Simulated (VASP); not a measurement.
# EuAl4Si2Rh (P4/mmm) in VASP: reference runs

How does EuAl4Si2Rh come out in PBE? The cell is run as given and disturbed.

Program: VASP 6.6.1. These are calculated values, not measurements. Logs are shortened: lines on timing, memory, paths and dates and some standing lists are left out, and cuts for length are marked.

### 1 Starting point

The structure is tetragonal, space group P4/mmm (No. 123). Conventional cell: a = 4.176 Å, b = 4.176 Å, c = 8.289 Å, α = 90.00°, β = 90.00°, γ = 90.00°. Around Eu (site symmetry 4/mmm) lie 8 Si at 3.18 Å and 8 Al at 3.45 Å. Rh (site symmetry 4/mmm) has 8 Al at 2.51 Å as nearest neighbours. Around Si (site symmetry 4mm) lie 1 Si at 2.36 Å and 4 Al at 2.61 Å. Al (site symmetry 2mm) is surrounded by 2 Rh at 2.51 Å and 2 Si at 2.61 Å and 1 Al at 2.79 Å.

### 2 Single point, PBE, collinear spin, ferromagnetic start

File INCAR:

```
  PREC = Accurate
  ENCUT = 520
  EDIFF = 1E-7
  ISMEAR = -1
  SIGMA = 0.05
  LREAL = False
  LASPH = True
  NELM = 150
  ALGO = Normal
  ISIF = 2
  LWAVE = False
  LCHARG = False
  ISPIN = 2
  MAGMOM = 7 0.6 0 0 0 0 0 0
  LORBIT = 11
  LMAXMIX = 6
  GGA = PE
  NBANDS = 40
```

File KPOINTS:

```
Automatic mesh
0
Gamma
  7 7 4
```

File POSCAR:

```
EuAl4Si2Rh
1.0
    4.1760000000      0.0000000000      0.0000000000
    0.0000000000      4.1760000000      0.0000000000
    0.0000000000      0.0000000000      8.2890000000
Eu Rh Si Al
1 1 2 4
Direct
    0.0000000000      0.0000000000      0.5000000000
    0.0000000000      0.0000000000      0.0000000000
    0.5000000000      0.5000000000      0.6426000000
    0.5000000000      0.5000000000      0.3574000000
    0.5000000000      0.0000000000      0.8320000000
    0.0000000000      0.5000000000      0.8320000000
    0.5000000000      0.0000000000      0.1680000000
    0.0000000000      0.5000000000      0.1680000000
```

Potentials or basis: VASP PAW PBE potentials, release 64 (Eu, Rh_pv, Si, Al).

On the command line:

```bash
cat potpaw_PBE.64/Eu/POTCAR potpaw_PBE.64/Rh_pv/POTCAR potpaw_PBE.64/Si/POTCAR potpaw_PBE.64/Al/POTCAR > POTCAR
mpirun -np 1 vasp_std > vasp.out
```

OUTCAR:

```text
PREC = Accurate
   ENCUT = 520
   EDIFF = 1E-7
   ISMEAR = -1
   LREAL = False
   LASPH = True
   NELM = 150
   ISIF = 2
   ISPIN = 2
   LORBIT = 11
   GGA = PE

 ion  position               nearest neighbor table
   1  0.000  0.000  0.500-   3 3.18   4 3.18   3 3.18   4 3.18   3 3.18   4 3.18   3 3.18   4 3.18
                             6 3.45   8 3.45   7 3.45   8 3.45   5 3.45   7 3.45   5 3.45   6 3.45
   2  0.000  0.000  0.000-   5 2.51   6 2.51   7 2.51   8 2.51   6 2.51   8 2.51   5 2.51   7 2.51

   3  0.500  0.500  0.643-   4 2.36   5 2.61   6 2.61   5 2.61   6 2.61   1 3.18   1 3.18   1 3.18
                             1 3.18
   4  0.500  0.500  0.357-   3 2.36   7 2.61   8 2.61   7 2.61   8 2.61   1 3.18   1 3.18   1 3.18
                             1 3.18
   5  0.500  0.000  0.832-   2 2.51   2 2.51   3 2.61   3 2.61   7 2.79   6 2.95   6 2.95   6 2.95
                             6 2.95   1 3.45   1 3.45
   6  0.000  0.500  0.832-   2 2.51   2 2.51   3 2.61   3 2.61   8 2.79   5 2.95   5 2.95   5 2.95
                             5 2.95   1 3.45   1 3.45
   7  0.500  0.000  0.168-   2 2.51   2 2.51   4 2.61   4 2.61   5 2.79   8 2.95   8 2.95   8 2.95
                             8 2.95   1 3.45   1 3.45
   8  0.000  0.500  0.168-   2 2.51   2 2.51   4 2.61   4 2.61   6 2.79   7 2.95   7 2.95   7 2.95
                             7 2.95   1 3.45   1 3.45

  LATTYP: Found a simple tetragonal cell.
 ALAT       =     4.1760000000
 C/A-ratio  =     1.9849137931

  Lattice vectors:

 A1 = (   4.1760000000,   0.0000000000,   0.0000000000)
 A2 = (   0.0000000000,   4.1760000000,   0.0000000000)
 A3 = (   0.0000000000,   0.0000000000,   8.2890000000)

Analysis of symmetry for initial positions (statically):
=====================================================================
 Subroutine PRICEL returns:
 Original cell was already a primitive cell.

 Routine SETGRP: Setting up the symmetry group for a
 simple tetragonal supercell.

 Subroutine GETGRP returns: Found 16 space group operations
 (whereof 16 operations were pure point group operations)
 out of a pool of 16 trial point group operations.

The static configuration has the point symmetry D_4h.

Analysis of symmetry for dynamics (positions and initial velocities):
=====================================================================
 Subroutine PRICEL returns:
 Original cell was already a primitive cell.

 Routine SETGRP: Setting up the symmetry group for a
 simple tetragonal supercell.

 Subroutine GETGRP returns: Found 16 space group operations
 (whereof 16 operations were pure point group operations)
[... 176 lines left out ...]

 E-fermi :   7.3541     XC(G=0): -10.5311

 val. band max:        7.3518918219   @ k =   0.1429   0.0000   0.5000
 cond. band min:       7.4185052749   @ k =   0.2857   0.1429   0.2500
 fundamental gap:      0.0666134530
 Fermi energy:         7.3541297179

 spin component 1

 k-point     1 :       0.0000    0.0000    0.0000
  band No.  band energies     occupation
      1     -39.1990      1.00000
      2     -39.1990      1.00000
      3     -39.1658      1.00000
      4     -34.0321      1.00000
      5     -12.8607      1.00000
      6     -12.7556      1.00000
[... 973 lines left out ...]
     37      10.7753      0.00000
     38      10.8364      0.00000

 [... further k-points ...]

 spin component 2

 k-point     1 :       0.0000    0.0000    0.0000
  band No.  band energies     occupation
      1     -39.1925      1.00000
      2     -39.1925      1.00000
      3     -39.1598      1.00000
      4     -30.9922      1.00000
      5     -10.6998      1.00000
      6     -10.5643      1.00000
[... 973 lines left out ...]
     37      11.7311      0.00000
     38      11.9460      0.00000

 [... further k-points ...]

 [bands above 38 left out]

------------------------ aborting loop because EDIFF is reached ----------------------------------------

  FORCE on cell =-STRESS in cart. coord.  units (eV):
  Direction    XX          YY          ZZ          XY          YZ          ZX
  --------------------------------------------------------------------------------------
  -------------------------------------------------------------------------------------
  Total        0.3522245      0.3522245     -0.3599632      0.0000000      0.0000000      0.0000000
  in kB        3.9039753      3.9039753     -3.9897494      0.0000000      0.0000000      0.0000000
  external PRESSURE =       1.2727337 kB  Pullay stress =       0.0000000 kB

 VOLUME and BASIS-vectors are now :
 -----------------------------------------------------------------------------
  energy-cutoff  :      520.00
  volume of cell :      144.55
      direct lattice vectors                 reciprocal lattice vectors
     4.176000000  0.000000000  0.000000000     0.239463602  0.000000000  0.000000000
     0.000000000  4.176000000  0.000000000     0.000000000  0.239463602  0.000000000
     0.000000000  0.000000000  8.289000000     0.000000000  0.000000000  0.120641814

 POSITION                                       TOTAL-FORCE (eV/Angst)
 -----------------------------------------------------------------------------------
      0.00000      0.00000      4.14450         0.000000      0.000000      0.000000
      0.00000      0.00000      0.00000         0.000000      0.000000      0.000000
      2.08800      2.08800      5.32651         0.000000      0.000000     -0.109362
      2.08800      2.08800      2.96249         0.000000     -0.000000      0.109362
      2.08800      0.00000      6.89645         0.000000     -0.000000     -0.075084
      0.00000      2.08800      6.89645         0.000000      0.000000     -0.075084
      2.08800      0.00000      1.39255        -0.000000      0.000000      0.075084
      0.00000      2.08800      1.39255        -0.000000     -0.000000      0.075084
 -----------------------------------------------------------------------------------
    total drift:                                0.000000      0.000000      0.000000

  FREE ENERGIE OF THE ION-ELECTRON SYSTEM (eV)
  ---------------------------------------------------
  free  energy   TOTEN  =       -49.2517568236 eV

  energy  without entropy=      -49.2331684406  energy(sigma->0) =      -49.24246263

 total charge

# of ion       s       p       d       f       tot
--------------------------------------------------
    1        2.029   5.730   0.422   6.581  14.761
    2        0.441   6.344   7.345   0.000  14.130
    3        0.759   0.922   0.000   0.000   1.681
    4        0.759   0.922   0.000   0.000   1.681
    5        0.405   0.368   0.000   0.000   0.773
    6        0.405   0.368   0.000   0.000   0.773
    7        0.405   0.368   0.000   0.000   0.773
    8        0.405   0.368   0.000   0.000   0.773
--------------------------------------------------
tot          5.607  15.390   7.767   6.581  35.345

 magnetization (x)

# of ion       s       p       d       f       tot
--------------------------------------------------
    1       -0.013  -0.110   0.091   6.541   6.509
    2       -0.002  -0.005   0.008   0.000   0.001
    3       -0.004  -0.011   0.000   0.000  -0.015
    4       -0.004  -0.011   0.000   0.000  -0.015
    5       -0.001  -0.000   0.000   0.000  -0.001
    6       -0.001  -0.000   0.000   0.000  -0.001
    7       -0.001  -0.000   0.000   0.000  -0.001
    8       -0.001  -0.000   0.000   0.000  -0.001
--------------------------------------------------
tot         -0.029  -0.137   0.099   6.541   6.474
```

OSZICAR:

```text
N       E                     dE             d eps       ncg     rms          rms(c)
DAV:   1     0.303217673856E+03    0.30322E+03   -0.21737E+04  7656   0.375E+03
DAV:   2    -0.101889871831E+02   -0.31341E+03   -0.28634E+03  7568   0.541E+02
DAV:   3    -0.435725208733E+02   -0.33384E+02   -0.32706E+02  7672   0.104E+02
DAV:   4    -0.470138968737E+02   -0.34414E+01   -0.34113E+01  9544   0.222E+01
[... 13 lines left out ...]
DAV:  18    -0.492517561560E+02    0.19051E-04   -0.61786E-05  8192   0.118E-01    0.367E-02
DAV:  19    -0.492517574647E+02   -0.13087E-05   -0.82594E-06  8216   0.298E-02    0.224E-02
DAV:  20    -0.492517579685E+02   -0.50380E-06   -0.17652E-06  7792   0.134E-02    0.162E-02
DAV:  21    -0.492517567970E+02    0.11715E-05   -0.25736E-06  6568   0.289E-02    0.576E-03
DAV:  22    -0.492517568236E+02   -0.26657E-07   -0.72160E-07  7248   0.117E-02
   1 F= -.49251757E+02 E0= -.49242463E+02  d E =-.185884E-01  mag=     6.9029
```

It took 4.3 min on 1 thread of AMD EPYC 9R45 (Zen 5), shared host; peak memory 0.46 GiB.

Results:

| Item | Value |
| --- | --- |
| Free energy | -49.2518 eV |
| Pressure | 0.1 GPa |
| Largest force | 0.109 eV/Å |
| Band gap on the k mesh | none (metal or under the smearing width) |
| Net moment | 6.90 μB per cell |
| Site moments | Eu +6.51; Rh +0.00; Si -0.01; Al -0.00 μB |
| Valence electrons inside the program's atomic spheres | Eu 14.76; Rh 14.13; Si 1.68; Al 0.77 |

Forces in eV/Å, atoms in the order of the input:
```
Eu   0.000  0.000  0.000
Rh   0.000  0.000  0.000
Si   0.000  0.000 -0.109
Si   0.000  0.000  0.109
Al   0.000  0.000 -0.075
Al   0.000  0.000 -0.075
Al   0.000  0.000  0.075
Al   0.000  0.000  0.075
```

Stress tensor (GPa, compression positive):
```
 0.39  0.00  0.00
 0.00  0.39  0.00
 0.00  0.00 -0.40
```

Levels at points of the mesh, in eV from the Fermi level:
Spin up:
```csv
k point,band 26,band 27,band 28,band 29,band 30,band 31,band 32,band 33
"(0.00, 0.00, 0.00)",-0.48,-0.38,-0.38,-0.34,0.39,0.44,0.69,0.69
"(0.00, 0.00, 0.50)",-0.44,-0.29,-0.28,-0.28,0.66,0.78,1.25,1.26
```
Spin down:
| k point | band 19 | band 20 | band 21 | band 22 | band 23 | band 24 | band 25 | band 26 | band 27 | band 28 |
| --- | --- | --- | --- | --- | --- | --- | --- | --- | --- | --- |
| (0.00, 0.00, 0.00) | -2.31 | -1.28 | -1.25 | -1.25 | -0.07 | 0.43 | 0.43 | 0.65 | 1.47 | 3.03 |
| (0.00, 0.00, 0.50) | -1.69 | -1.69 | -1.49 | -0.18 | 0.34 | 0.86 | 1.38 | 1.40 | 1.40 | 2.85 |

Caveat: spin-orbit coupling is left out, which moves the levels of the heavy elements; without U or exact exchange the f levels are misplaced, which can close gaps and shift moments and volumes.

### 3 Single point, PBE, collinear spin, ferromagnetic start (atoms moved at random, drawn with an rms of 0.05 Å)

File INCAR:

```
SYSTEM = EuAl4Si2Rh
PREC = Accurate
ENCUT = 520
EDIFF = 1E-7
ISMEAR = -1
SIGMA = 0.05
LREAL = .FALSE.
LASPH = .TRUE.
NELM = 120
ALGO = Normal
ISIF = 2
LWAVE = .FALSE.
LCHARG = .FALSE.
ISPIN = 2
MAGMOM = 7 0.6 0 0 0 0 0 0
LORBIT = 11
LMAXMIX = 6
GGA = PE
NBANDS = 40
```

File KPOINTS:

```
Automatic mesh
0
G
  7 7 4
  0 0 0
```

File POSCAR:

```
EuAl4Si2Rh
1.0
    4.1760000000      0.0000000000      0.0000000000
    0.0000000000      4.1760000000      0.0000000000
    0.0000000000      0.0000000000      8.2890000000
Eu Rh Si Al
1 1 2 4
Direct
    0.0089710000     -0.0123970000      0.4983090000
    0.0004330000     -0.0028870000     -0.0023190000
    0.5110910000      0.4984870000      0.6450290000
    0.4945300000      0.4873530000      0.3592150000
    0.5001070000     -0.0094290000      0.8289470000
    0.0013470000      0.4931100000      0.8264170000
    0.4966270000      0.0066390000      0.1670410000
   -0.0042940000      0.4945660000      0.1717760000
```

Potentials or basis: VASP PAW PBE potentials, release 64 (Eu, Rh_pv, Si, Al).

On the command line:

```bash
cat potpaw_PBE.64/Eu/POTCAR potpaw_PBE.64/Rh_pv/POTCAR potpaw_PBE.64/Si/POTCAR potpaw_PBE.64/Al/POTCAR > POTCAR
mpirun -np 1 vasp_std > vasp.out
```

Run time: 15 min. Hardware: 1 thread of AMD EPYC 9R45 (Zen 5), shared host; peak memory 0.95 GiB.

Results (log left out):

| Item | Value |
| --- | --- |
| Free energy | -49.2076 eV |
| Pressure | -0.1 GPa |
| Largest force | 0.566 eV/Å |
| Band gap on the k mesh | none (metal or under the smearing width) |
| Net moment | 6.91 μB per cell |
| Site moments | Eu +6.51; Rh +0.00; Si -0.01; Al -0.00 μB |
| Valence electrons inside the program's atomic spheres | Eu 14.77; Rh 14.10; Si 1.69, 1.68; Al 0.78, 0.77 |

Forces on the atoms (eV/Å):
```
Eu  -0.136  0.092  0.039
Rh  -0.086 -0.119  0.160
Si  -0.190 -0.223 -0.484
Si   0.153  0.272  0.090
Al   0.008  0.165  0.144
Al   0.158  0.036  0.347
Al   0.115 -0.359 -0.026
Al  -0.021  0.134 -0.271
```

Stress tensor (GPa, compression positive):
```
 0.52 -0.01  0.18
-0.01 -0.06  0.28
 0.18  0.28 -0.68
```

Levels at points of the mesh, in eV from the Fermi level:
Spin up:
```csv
k point,band 26,band 27,band 28,band 29,band 30,band 31,band 32,band 33,band 34,band 35
"(0.00, 0.00, 0.00)",-0.49,-0.39,-0.39,-0.35,0.34,0.40,0.73,0.76,1.22,2.40
"(0.00, 0.00, 0.50)",-0.46,-0.35,-0.29,-0.29,0.62,0.73,1.20,1.33,1.35,2.38
```
Spin down:
| k point | band 20 | band 21 | band 22 | band 23 | band 24 | band 25 | band 26 | band 27 |
| --- | --- | --- | --- | --- | --- | --- | --- | --- |
| (0.00, 0.00, 0.00) | -1.42 | -1.30 | -1.22 | -0.13 | 0.47 | 0.48 | 0.63 | 1.42 |
| (0.00, 0.00, 0.50) | -1.71 | -1.56 | -0.23 | 0.29 | 0.80 | 1.34 | 1.46 | 1.49 |

Caveat: spin-orbit coupling is left out, which moves the levels of the heavy elements; without U or exact exchange the f levels are misplaced, which can close gaps and shift moments and volumes.
